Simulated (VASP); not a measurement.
# CsPbI2Br in VASP: notebook

The runs below take CsPbI2Br through single point, with PBE, HSE06.

Program: VASP 6.6.1. These are calculated values, not measurements. Logs are shortened: lines on timing, memory, paths and dates and some standing lists are left out, and cuts for length are marked.

## 1. The cell of the first run

Symmetry: P4/mmm, No. 123, tetragonal system. The conventional cell has a = 6.120 Å, b = 6.120 Å, c = 5.724 Å, α = 90.00°, β = 90.00°, γ = 90.00°. Within 5.5 Å of Cs (site symmetry 4/mmm) lie 8 I at 4.19 Å and 4 Br at 4.33 Å and 8 Pb at 5.19 Å. Pb (site symmetry 4/mmm) has 2 Br at 2.86 Å and 4 I at 3.06 Å within 3.8 Å. I (site symmetry mmm) has 2 Pb at 3.06 Å within 4.0 Å. Br (site symmetry 4/mmm) has 2 Pb at 2.86 Å within 3.8 Å.

## 2. Single point, PBE (strain -4.0%)

The input, INCAR:

```
ALGO = Normal
EDIFF = 1E-6
ENCUT = 520
GGA = PE
ISIF = 2
ISMEAR = 0
LASPH = True
LCHARG = True
LELF = True
LREAL = False
LUSENCCL = False
LVHAR = True
LWAVE = False
NBANDS = 30
NELM = 100
PREC = Accurate
SIGMA = 0.01
```

The input, KPOINTS:

```
k-points
0
Gamma
  2 2 4
```

The input, POSCAR:

```
CsPbI2Br
1.0
    6.1202841600      0.0000000000      0.0000000000
    0.0000000000      6.1202841600      0.0000000000
    0.0000000000      0.0000000000      5.7237312000
Cs Pb I Br
1 1 2 1
Direct
    0.5000000000      0.5000000000      0.5000000000
    0.0000000000      0.0000000000      0.0000000000
    0.0000000000      0.5000000000      0.0000000000
    0.5000000000      0.0000000000      0.0000000000
    0.0000000000      0.0000000000      0.5000000000
```

Potentials or basis: VASP PAW PBE potentials, release 64 (Cs_sv, Pb_d, I, Br).

Run with:

```sh
cat potpaw_PBE.64/Cs_sv/POTCAR potpaw_PBE.64/Pb_d/POTCAR potpaw_PBE.64/I/POTCAR potpaw_PBE.64/Br/POTCAR > POTCAR
mpirun -np 1 vasp_std > vasp.out
```

OUTCAR:

```text
EDIFF = 1E-6
   ENCUT = 520
   GGA = PE
   ISIF = 2
   ISMEAR = 0
   LASPH = True
   LREAL = False
   NELM = 100
   PREC = Accurate

 ion  position               nearest neighbor table
   1  0.500  0.500  0.500-
   2  0.000  0.000  0.000-   5 2.86   5 2.86   3 3.06   4 3.06   3 3.06   4 3.06
   3  0.000  0.500  0.000-   2 3.06   2 3.06
   4  0.500  0.000  0.000-   2 3.06   2 3.06
   5  0.000  0.000  0.500-   2 2.86   2 2.86

  LATTYP: Found a simple tetragonal cell.
 ALAT       =     6.1202841600
 C/A-ratio  =     0.9352067731

  Lattice vectors:

 A1 = (   6.1202841600,   0.0000000000,   0.0000000000)
 A2 = (   0.0000000000,   6.1202841600,   0.0000000000)
 A3 = (   0.0000000000,   0.0000000000,   5.7237312000)

Analysis of symmetry for initial positions (statically):
=====================================================================
 Subroutine PRICEL returns:
 Original cell was already a primitive cell.

 Routine SETGRP: Setting up the symmetry group for a
 simple tetragonal supercell.

 Subroutine GETGRP returns: Found 16 space group operations
 (whereof 16 operations were pure point group operations)
 out of a pool of 16 trial point group operations.

The static configuration has the point symmetry D_4h.

Analysis of symmetry for dynamics (positions and initial velocities):
=====================================================================
 Subroutine PRICEL returns:
 Original cell was already a primitive cell.

 Routine SETGRP: Setting up the symmetry group for a
 simple tetragonal supercell.

 Subroutine GETGRP returns: Found 16 space group operations
 (whereof 16 operations were pure point group operations)
 out of a pool of 16 trial point group operations.

The dynamic configuration has the point symmetry D_4h.

 Subroutine INISYM returns: Found 16 space group operations
 (whereof 16 operations are pure point group operations),
 and found     1 'primitive' translations

----------------------------------------------------------------------------------------

                                     Primitive cell

  volume of cell :     214.3988

  direct lattice vectors                    reciprocal lattice vectors
     6.120284160  0.000000000  0.000000000     0.163391106  0.000000000  0.000000000
     0.000000000  6.120284160  0.000000000     0.000000000  0.163391106  0.000000000
     0.000000000  0.000000000  5.723731200     0.000000000  0.000000000  0.174711209

  length of vectors
     6.120284160  6.120284160  5.723731200     0.163391106  0.163391106  0.174711209

  position of ions in fractional coordinates (direct lattice)
     0.500000000  0.500000000  0.500000000
     0.000000000  0.000000000  0.000000000
     0.000000000  0.500000000  0.000000000
     0.500000000  0.000000000  0.000000000
     0.000000000  0.000000000  0.500000000

  ion indices of the primitive-cell ions
   primitive index   ion index
                 1           1
                 2           2
                 3           3
                 4           4
                 5           5

----------------------------------------------------------------------------------------

 KPOINTS: k-points

Automatic generation of k-mesh.
 Grid dimensions read from file:
 generate k-points for:    2    2    4

 Generating k-lattice:

  Cartesian coordinates                     Fractional coordinates (reciprocal lattice)
     0.081695553  0.000000000  0.000000000     0.500000000  0.000000000  0.000000000
     0.000000000  0.081695553  0.000000000     0.000000000  0.500000000  0.000000000
     0.000000000  0.000000000  0.043677802     0.000000000  0.000000000  0.250000000

  Length of vectors
     0.081695553  0.081695553  0.043677802

  Shift w.r.t. Gamma in fractional coordinates (k-lattice)
     0.000000000  0.000000000  0.000000000

 Subroutine IBZKPT returns following result:
 ===========================================

 Found      9 irreducible k-points:

 Following reciprocal coordinates:
            Coordinates               Weight
  0.000000  0.000000  0.000000      1.000000
  0.500000  0.000000  0.000000      2.000000
  0.500000  0.500000  0.000000      1.000000
  0.000000  0.000000  0.250000      2.000000
  0.500000  0.000000  0.250000      4.000000
  0.500000  0.500000  0.250000      2.000000
  0.000000  0.000000  0.500000      1.000000
  0.500000  0.000000  0.500000      2.000000
  0.500000  0.500000  0.500000      1.000000
   k-points           NKPTS =      9   k-points in BZ     NKDIM =      9   number of bands    NBANDS=     30
   number of dos      NEDOS =    301   number of ions     NIONS =      5
   total plane-waves  NPLWV = 110592
   dimension x,y,z NGX =    48 NGY =   48 NGZ =   48
   dimension x,y,z NGXF=    96 NGYF=   96 NGZF=   96
   ions per type =               1   1   2   1
   NGX,Y,Z   is equivalent  to a cutoff of  13.04, 13.04, 13.94 a.u.
   NGXF,Y,Z  is equivalent  to a cutoff of  26.08, 26.08, 27.88 a.u.
 SYSTEM =  unknown system
   PREC   = accura    normal or accurate (medium, high low for compatibility)
   ISTART =      0    job   : 0-new  1-cont  2-samecut
   ICHARG =      2    charge: 1-file 2-atom 10-const
   ISPIN  =      1    spin polarized calculation?
   LNONCOLLINEAR =      F non collinear calculations
   LSORBIT =      F    spin-orbit coupling
   LASPH  =      T    aspherical Exc in radial PAW
   ENCUT  =  520.0 eV  38.22 Ry    6.18 a.u.  11.38 11.38 10.64*2*pi/ulx,y,z
   NELM   =    100;   NELMIN=  2; NELMDL= -5     # of ELM steps
   EDIFF  = 0.1E-05   stopping-criterion for ELM
   LREAL  =      F    real-space projection
   EDIFFG = 0.1E-04   stopping-criterion for IOM
   NSW    =      0    number of steps for IOM
   IBRION =     -1    ionic relax: 0-MD 1-quasi-New 2-CG
   NFREE  =      0    steps in history (QN), initial steepest desc. (CG)
   ISIF   =      2    stress and relaxation
   ISYM   =      2    0-nonsym 1-usesym 2-fastsym
   POTIM  = 0.5000    time-step for ionic-motion
   TEBEG  =    0.0;   TEEND  =   0.0 temperature during run
   PSTRESS=    0.0 pullay stress
   NELECT =      44.0000    total number of electrons
   NUPDOWN=      -1.0000    fix difference up-down
   EMIN   =  10.00;   EMAX   =-10.00  energy-range for DOS
   EFERMI =   0.00;   METHOD = LEGACY
   ISMEAR =     0;   SIGMA  =   0.01  broadening in eV -4-tet -1-fermi 0-gaus
   EFERMI_NEDOS =   21; number of points for ismear=-14 and -15
   IALGO  =     38    algorithm
   IMIX   =      4    mixing-type and parameters
     AMIX     =   0.40;   BMIX     =  1.00
     AMIX_MAG =   1.60;   BMIX_MAG =  1.00
  volume/ion in A,a.u.               =      42.88       289.37
  Fermi-wavevector in a.u.,A,eV,Ry     =   0.965647  1.824808 12.687073  0.932474
  Thomas-Fermi vector in A             =   2.095381
   LORBIT       =      0    0 simple, 1 ext, 2 COOP (PROOUT), +10 PAW based schemes
   GGA     = PE    functional components
   LHFCALC =     F    Hartree Fock is set to
   AEXX    =    0.0000 exact exchange contribution
   IVDW    =     0    specifies the selected vdW correction
   LEPSILON=     F    determine dielectric tensor
   LRPA    =     F    only Hartree local field effects (RPA)
 non-spin polarized calculation
 Gauss-broadening in eV      SIGMA  =   0.01
  energy-cutoff  :      520.00
  volume of cell :      214.40
 maximum number of plane-waves:      5796
 NGX is ok and might be reduce to    48
   NGX = 23   NGY = 23   NGZ = 21

 number of electron      44.0000006 magnetization

 Free energy of the ion-electron system (eV)
  ---------------------------------------------------
  ext. energy  EPLUGINS =         0.00000000
  ---------------------------------------------------
  free energy    TOTEN  =       -13.79495163 eV

  energy without entropy =      -13.79495163  energy(sigma->0) =      -13.79495163

 E-fermi :   2.7647     XC(G=0):  -7.8191

 val. band max:        2.6754988739   @ k =   0.5000   0.5000   0.5000
 cond. band min:       3.6511916234   @ k =   0.5000   0.5000   0.5000
 fundamental gap:      0.9756927496
 Fermi energy:         2.7647053114

 k-point     1 :       0.0000    0.0000    0.0000
  band No.  band energies     occupation
      1     -19.1364      2.00000
      2     -14.6232      2.00000
      3     -14.5899      2.00000
      4     -14.4923      2.00000
      5     -14.4492      2.00000
      6     -14.4492      2.00000
[... 22 lines left out ...]
     29       8.5074      0.00000
     30       8.5093      0.00000

 k-point     2 :       0.5000    0.0000    0.0000
  band No.  band energies     occupation
      1     -19.1358      2.00000
      2     -14.6206      2.00000
      3     -14.5735      2.00000
      4     -14.4934      2.00000
      5     -14.4502      2.00000
      6     -14.4492      2.00000
[... 22 lines left out ...]
     29       7.8023      0.00000
     30       8.0610      0.00000

 k-point     3 :       0.5000    0.5000    0.0000
  band No.  band energies     occupation
      1     -19.1352      2.00000
      2     -14.6156      2.00000
      3     -14.5588      2.00000
      4     -14.4944      2.00000
      5     -14.4502      2.00000
      6     -14.4502      2.00000
[... 22 lines left out ...]
     29       8.2561      0.00000
     30       8.2728      0.00000

 k-point     4 :       0.0000    0.0000    0.2500
  band No.  band energies     occupation
      1     -19.1357      2.00000
      2     -14.5899      2.00000
      3     -14.5759      2.00000
      4     -14.4923      2.00000
      5     -14.4500      2.00000
      6     -14.4500      2.00000
[... 22 lines left out ...]
     29       7.3304      0.00000
     30       8.2223      0.00000

 k-point     5 :       0.5000    0.0000    0.2500
  band No.  band energies     occupation
      1     -19.1351      2.00000
      2     -14.5816      2.00000
      3     -14.5643      2.00000
      4     -14.4934      2.00000
      5     -14.4510      2.00000
      6     -14.4500      2.00000
[... 22 lines left out ...]
     29       7.7074      0.00000
     30       7.9585      0.00000

 k-point     6 :       0.5000    0.5000    0.2500
  band No.  band energies     occupation
      1     -19.1346      2.00000
      2     -14.5666      2.00000
      3     -14.5588      2.00000
      4     -14.4944      2.00000
      5     -14.4510      2.00000
      6     -14.4510      2.00000
[... 22 lines left out ...]
     29       7.7344      0.00000
     30       8.1111      0.00000

 k-point     7 :       0.0000    0.0000    0.5000
  band No.  band energies     occupation
      1     -19.1350      2.00000
      2     -14.5899      2.00000
      3     -14.5263      2.00000
      4     -14.4923      2.00000
      5     -14.4507      2.00000
      6     -14.4507      2.00000
[... 22 lines left out ...]
     29       7.9842      0.00000
     30       7.9863      0.00000

 k-point     8 :       0.5000    0.0000    0.5000
  band No.  band energies     occupation
      1     -19.1345      2.00000
      2     -14.5762      2.00000
      3     -14.5190      2.00000
      4     -14.4934      2.00000
      5     -14.4518      2.00000
      6     -14.4507      2.00000
[... 22 lines left out ...]
     29       8.2067      0.00000
     30       8.5661      0.00000

 k-point     9 :       0.5000    0.5000    0.5000
  band No.  band energies     occupation
      1     -19.1340      2.00000
      2     -14.5588      2.00000
      3     -14.5151      2.00000
      4     -14.4944      2.00000
      5     -14.4518      2.00000
      6     -14.4518      2.00000
[... 22 lines left out ...]
     29       7.2584      0.00000
     30       8.2046      0.00000

------------------------ aborting loop because EDIFF is reached ----------------------------------------

  FORCE on cell =-STRESS in cart. coord.  units (eV):
  Direction    XX          YY          ZZ          XY          YZ          ZX
  --------------------------------------------------------------------------------------
  -------------------------------------------------------------------------------------
  Total        6.2894869      6.2894869      3.9264064      0.0000000      0.0000000      0.0000000
  in kB       47.0005994     47.0005994     29.3415756      0.0000000      0.0000000      0.0000000
  external PRESSURE =      41.1142581 kB  Pullay stress =       0.0000000 kB

 VOLUME and BASIS-vectors are now :
 -----------------------------------------------------------------------------
  energy-cutoff  :      520.00
  volume of cell :      214.40
      direct lattice vectors                 reciprocal lattice vectors
     6.120284160  0.000000000  0.000000000     0.163391106  0.000000000  0.000000000
     0.000000000  6.120284160  0.000000000     0.000000000  0.163391106  0.000000000
     0.000000000  0.000000000  5.723731200     0.000000000  0.000000000  0.174711209

 POSITION                                       TOTAL-FORCE (eV/Angst)
 -----------------------------------------------------------------------------------
      3.06014      3.06014      2.86187         0.000000      0.000000      0.000000
      0.00000      0.00000      0.00000         0.000000      0.000000      0.000000
      0.00000      3.06014      0.00000         0.000000      0.000000      0.000000
      3.06014      0.00000      0.00000         0.000000      0.000000      0.000000
      0.00000      0.00000      2.86187         0.000000      0.000000      0.000000
 -----------------------------------------------------------------------------------
    total drift:                               -0.000000     -0.000000      0.000000

  FREE ENERGIE OF THE ION-ELECTRON SYSTEM (eV)
  ---------------------------------------------------
  free  energy   TOTEN  =       -13.7949516293 eV

  energy  without entropy=      -13.7949516293  energy(sigma->0) =      -13.79495163
```

Run time: 34 s. Hardware: 1 × NVIDIA H100 80GB with 1 thread of AMD EPYC 7R13 (Zen 3), shared host; peak memory 1.4 GiB.

Results:

| Item | Value |
| --- | --- |
| Free energy | -13.7950 eV |
| Pressure | 4.1 GPa |
| Band gap on the k mesh | 0.98 eV |

Stress tensor (GPa, compression positive):
```
4.70 0.00 0.00
0.00 4.70 0.00
0.00 0.00 2.93
```

Caveat: the k points lie up to 0.51 Å⁻¹ apart; the cell differs from its parent crystal (strain -4.0%); spin-orbit coupling is left out, which moves the levels of the heavy elements.

## 3. Single point, PBE (uniaxial x strain +0.5%)

The input, INCAR:

```
SYSTEM = CsPbI2Br
PREC = Accurate ; ENCUT = 520
EDIFF = 1E-7 ; ISMEAR = 0
SIGMA = 0.01 ; LREAL = .FALSE.
LASPH = .TRUE. ; NELM = 60
ALGO = Normal ; ISIF = 2
LWAVE = .FALSE. ; LCHARG = .FALSE.
GGA = PE ; NBANDS = 30
LUSENCCL = .FALSE.
```

The input, KPOINTS:

```
regular mesh
0
G
  2 2 4
  0 0 0
```

Edit POSCAR of step 2 so:

```diff
@@ -2,5 +2,5 @@
 1.0
-    6.1202841600      0.0000000000      0.0000000000
-    0.0000000000      6.1202841600      0.0000000000
-    0.0000000000      0.0000000000      5.7237312000
+    6.4071724800      0.0000000000      0.0000000000
+    0.0000000000      6.3752960000      0.0000000000
+    0.0000000000      0.0000000000      5.9622200000
 Cs Pb I Br
```

Potentials or basis: VASP PAW PBE potentials, release 64 (Cs_sv, Pb_d, I, Br).

Run with:

```sh
cat potpaw_PBE.64/Cs_sv/POTCAR potpaw_PBE.64/Pb_d/POTCAR potpaw_PBE.64/I/POTCAR potpaw_PBE.64/Br/POTCAR > POTCAR
mpirun -np 1 vasp_std > vasp.out
```

It took 46 s on 1 × NVIDIA H100 80GB with 1 thread of AMD EPYC 7R13 (Zen 3), shared host; peak memory 1.4 GiB.

It converged, with:

| Quantity | Value |
| --- | --- |
| Free energy | -14.2210 eV |
| Pressure | 0.9 GPa |
| Band gap on the k mesh | 1.41 eV |

Stress tensor (GPa, compression positive):
```
1.19 0.00 0.00
0.00 1.39 0.00
0.00 0.00 0.01
```

Levels at points of the mesh, in eV from the valence-band top:
| k point | band 19 | band 20 | band 21 | band 22 | band 23 | band 24 | band 25 | band 26 |
| --- | --- | --- | --- | --- | --- | --- | --- | --- |
| (0.00, 0.00, 0.00) | -1.23 | -1.20 | -1.18 | -1.18 | 3.19 | 4.09 | 4.48 | 4.66 |
| (0.50, 0.00, 0.00) | -1.45 | -1.36 | -1.27 | -0.89 | 2.20 | 4.45 | 5.01 | 5.02 |
| (0.00, 0.50, 0.00) | -1.46 | -1.37 | -1.28 | -0.86 | 2.21 | 4.46 | 5.01 | 5.05 |
| (0.50, 0.50, 0.00) | -1.43 | -1.33 | -0.78 | -0.46 | 1.86 | 1.88 | 4.75 | 5.32 |
| (0.00, 0.00, 0.50) | -1.40 | -1.26 | -1.25 | -1.22 | 2.49 | 4.93 | 4.94 | 5.10 |
| (0.50, 0.00, 0.50) | -1.59 | -1.53 | -0.99 | -0.50 | 1.84 | 2.10 | 4.84 | 5.16 |
| (0.00, 0.50, 0.50) | -1.58 | -1.54 | -0.98 | -0.47 | 1.85 | 2.09 | 4.75 | 5.16 |
| (0.50, 0.50, 0.50) | -0.96 | -0.95 | -0.76 | 0.00 | 1.41 | 1.44 | 1.61 | 4.21 |

Caveat: the k points lie up to 0.49 Å⁻¹ apart; the cell differs from its parent crystal (uniaxial x strain +0.5%); spin-orbit coupling is left out, which moves the levels of the heavy elements. A k mesh can miss the band edges.

## 4. Single point, HSE06 (strain -3.0%)

Edit POSCAR of step 3 so:

```diff
@@ -2,5 +2,5 @@
 1.0
-    6.4071724800      0.0000000000      0.0000000000
-    0.0000000000      6.3752960000      0.0000000000
-    0.0000000000      0.0000000000      5.9622200000
+    6.1840371200      0.0000000000      0.0000000000
+    0.0000000000      6.1840371200      0.0000000000
+    0.0000000000      0.0000000000      5.7833534000
 Cs Pb I Br
```

The input, INCAR.step1:

```
SYSTEM = CsPbI2Br
ALGO = Normal
EDIFF = 1E-5
ENCUT = 520
GGA = PE
ISIF = 2
ISMEAR = 0
LASPH = .TRUE.
LREAL = .FALSE.
LUSENCCL = .FALSE.
LWAVE = .TRUE.
NBANDS = 30
NELM = 80
PREC = Accurate
SIGMA = 0.01
```

The input, INCAR.step2:

```
SYSTEM = CsPbI2Br
ALGO = Normal
EDIFF = 1E-6
ENCUT = 520
GGA = PE
HFSCREEN = 0.2079
ISIF = 2
ISMEAR = 0
ISTART = 1
LASPH = .TRUE.
LCHARG = .TRUE.
LELF = .TRUE.
LHFCALC = .TRUE.
LREAL = .FALSE.
LUSENCCL = .FALSE.
LVHAR = .TRUE.
LWAVE = .FALSE.
NBANDS = 30
NELM = 80
PREC = Accurate
PRECFOCK = Fast
SIGMA = 0.01
```

The input, KPOINTS:

```
k-points
0
G
  2 2 2
  0 0 0
```

Run with:

```sh
cat potpaw_PBE.64/Cs_sv/POTCAR potpaw_PBE.64/Pb_d/POTCAR potpaw_PBE.64/I/POTCAR potpaw_PBE.64/Br/POTCAR > POTCAR
cp INCAR.step1 INCAR
mpirun -np 1 vasp_std > vasp.out
cp INCAR.step2 INCAR
mpirun -np 1 vasp_std > vasp.out
```

Wall time 1.8 min (1 × NVIDIA H100 80GB with 1 thread of AMD EPYC 7R13 (Zen 3), shared host); peak memory 1.4 GiB.

The run converged. Its results:

```
Free energy            : -16.5369 eV
Pressure               : 3.2 GPa
Band gap on the k mesh : 1.72 eV
```

Stress tensor (GPa, compression positive):
```
3.24 0.00 0.00
0.00 3.24 0.00
0.00 0.00 3.04
```

Levels at points of the mesh, in eV from the valence-band top:
```csv
k point,band 20,band 21,band 22,band 23,band 24,band 25
"(0.00, 0.00, 0.00)",-2.08,-2.02,-2.02,3.51,4.19,4.67
"(0.50, 0.00, 0.00)",-2.30,-2.17,-1.37,2.63,4.97,5.37
"(0.50, 0.50, 0.00)",-2.12,-1.53,-0.71,2.24,2.24,5.46
"(0.00, 0.00, 0.50)",-2.13,-2.13,-1.68,3.05,5.29,5.45
"(0.50, 0.00, 0.50)",-2.45,-1.77,-0.72,2.21,2.54,5.63
"(0.50, 0.50, 0.50)",-1.73,-1.50,0.00,1.72,1.72,1.93
```

Caveat: the k points lie up to 0.54 Å⁻¹ apart; the cell differs from its parent crystal (strain -3.0%); the PAW data sets were made with another functional, which shifts forces and pressure a little; spin-orbit coupling is left out, which moves the levels of the heavy elements.

## 5. The runs side by side

| level | cell | k mesh | grid for exact exchange (PRECFOCK) | share of exact exchange | screening parameter | gap on the mesh (eV) | pressure (GPa) |
| --- | --- | --- | --- | --- | --- | --- | --- |
| PBE | a = 6.120, b = 6.120, c = 5.724 Å, 5 atoms | 2 × 2 × 4 | - | - | - | 0.98 | 4.1 |
| PBE | a = 6.407, b = 6.375, c = 5.962 Å, 5 atoms | 2 × 2 × 4 | - | - | - | 1.41 | 0.9 |
| HSE06 | a = 6.184, b = 6.184, c = 5.783 Å, 5 atoms | 2 × 2 × 2 | Fast | 0.25 | 0.2079 1/Å | 1.72 | 3.2 |

Alike in all rows: task single point; potentials or basis VASP PAW PBE potentials, release 64 (Cs_sv, Pb_d, I, Br); no spin polarisation; cutoff (eV) 520; smearing gaussian 0.01 eV.

Caveats: all runs use coarse meshes; spin-orbit coupling is left out, which moves the levels of the heavy elements; the PAW data sets were made with another functional, which shifts forces and pressure a little (at least some runs).

Total energies depend on the potentials used, so only differences within one code and one set of settings carry meaning.
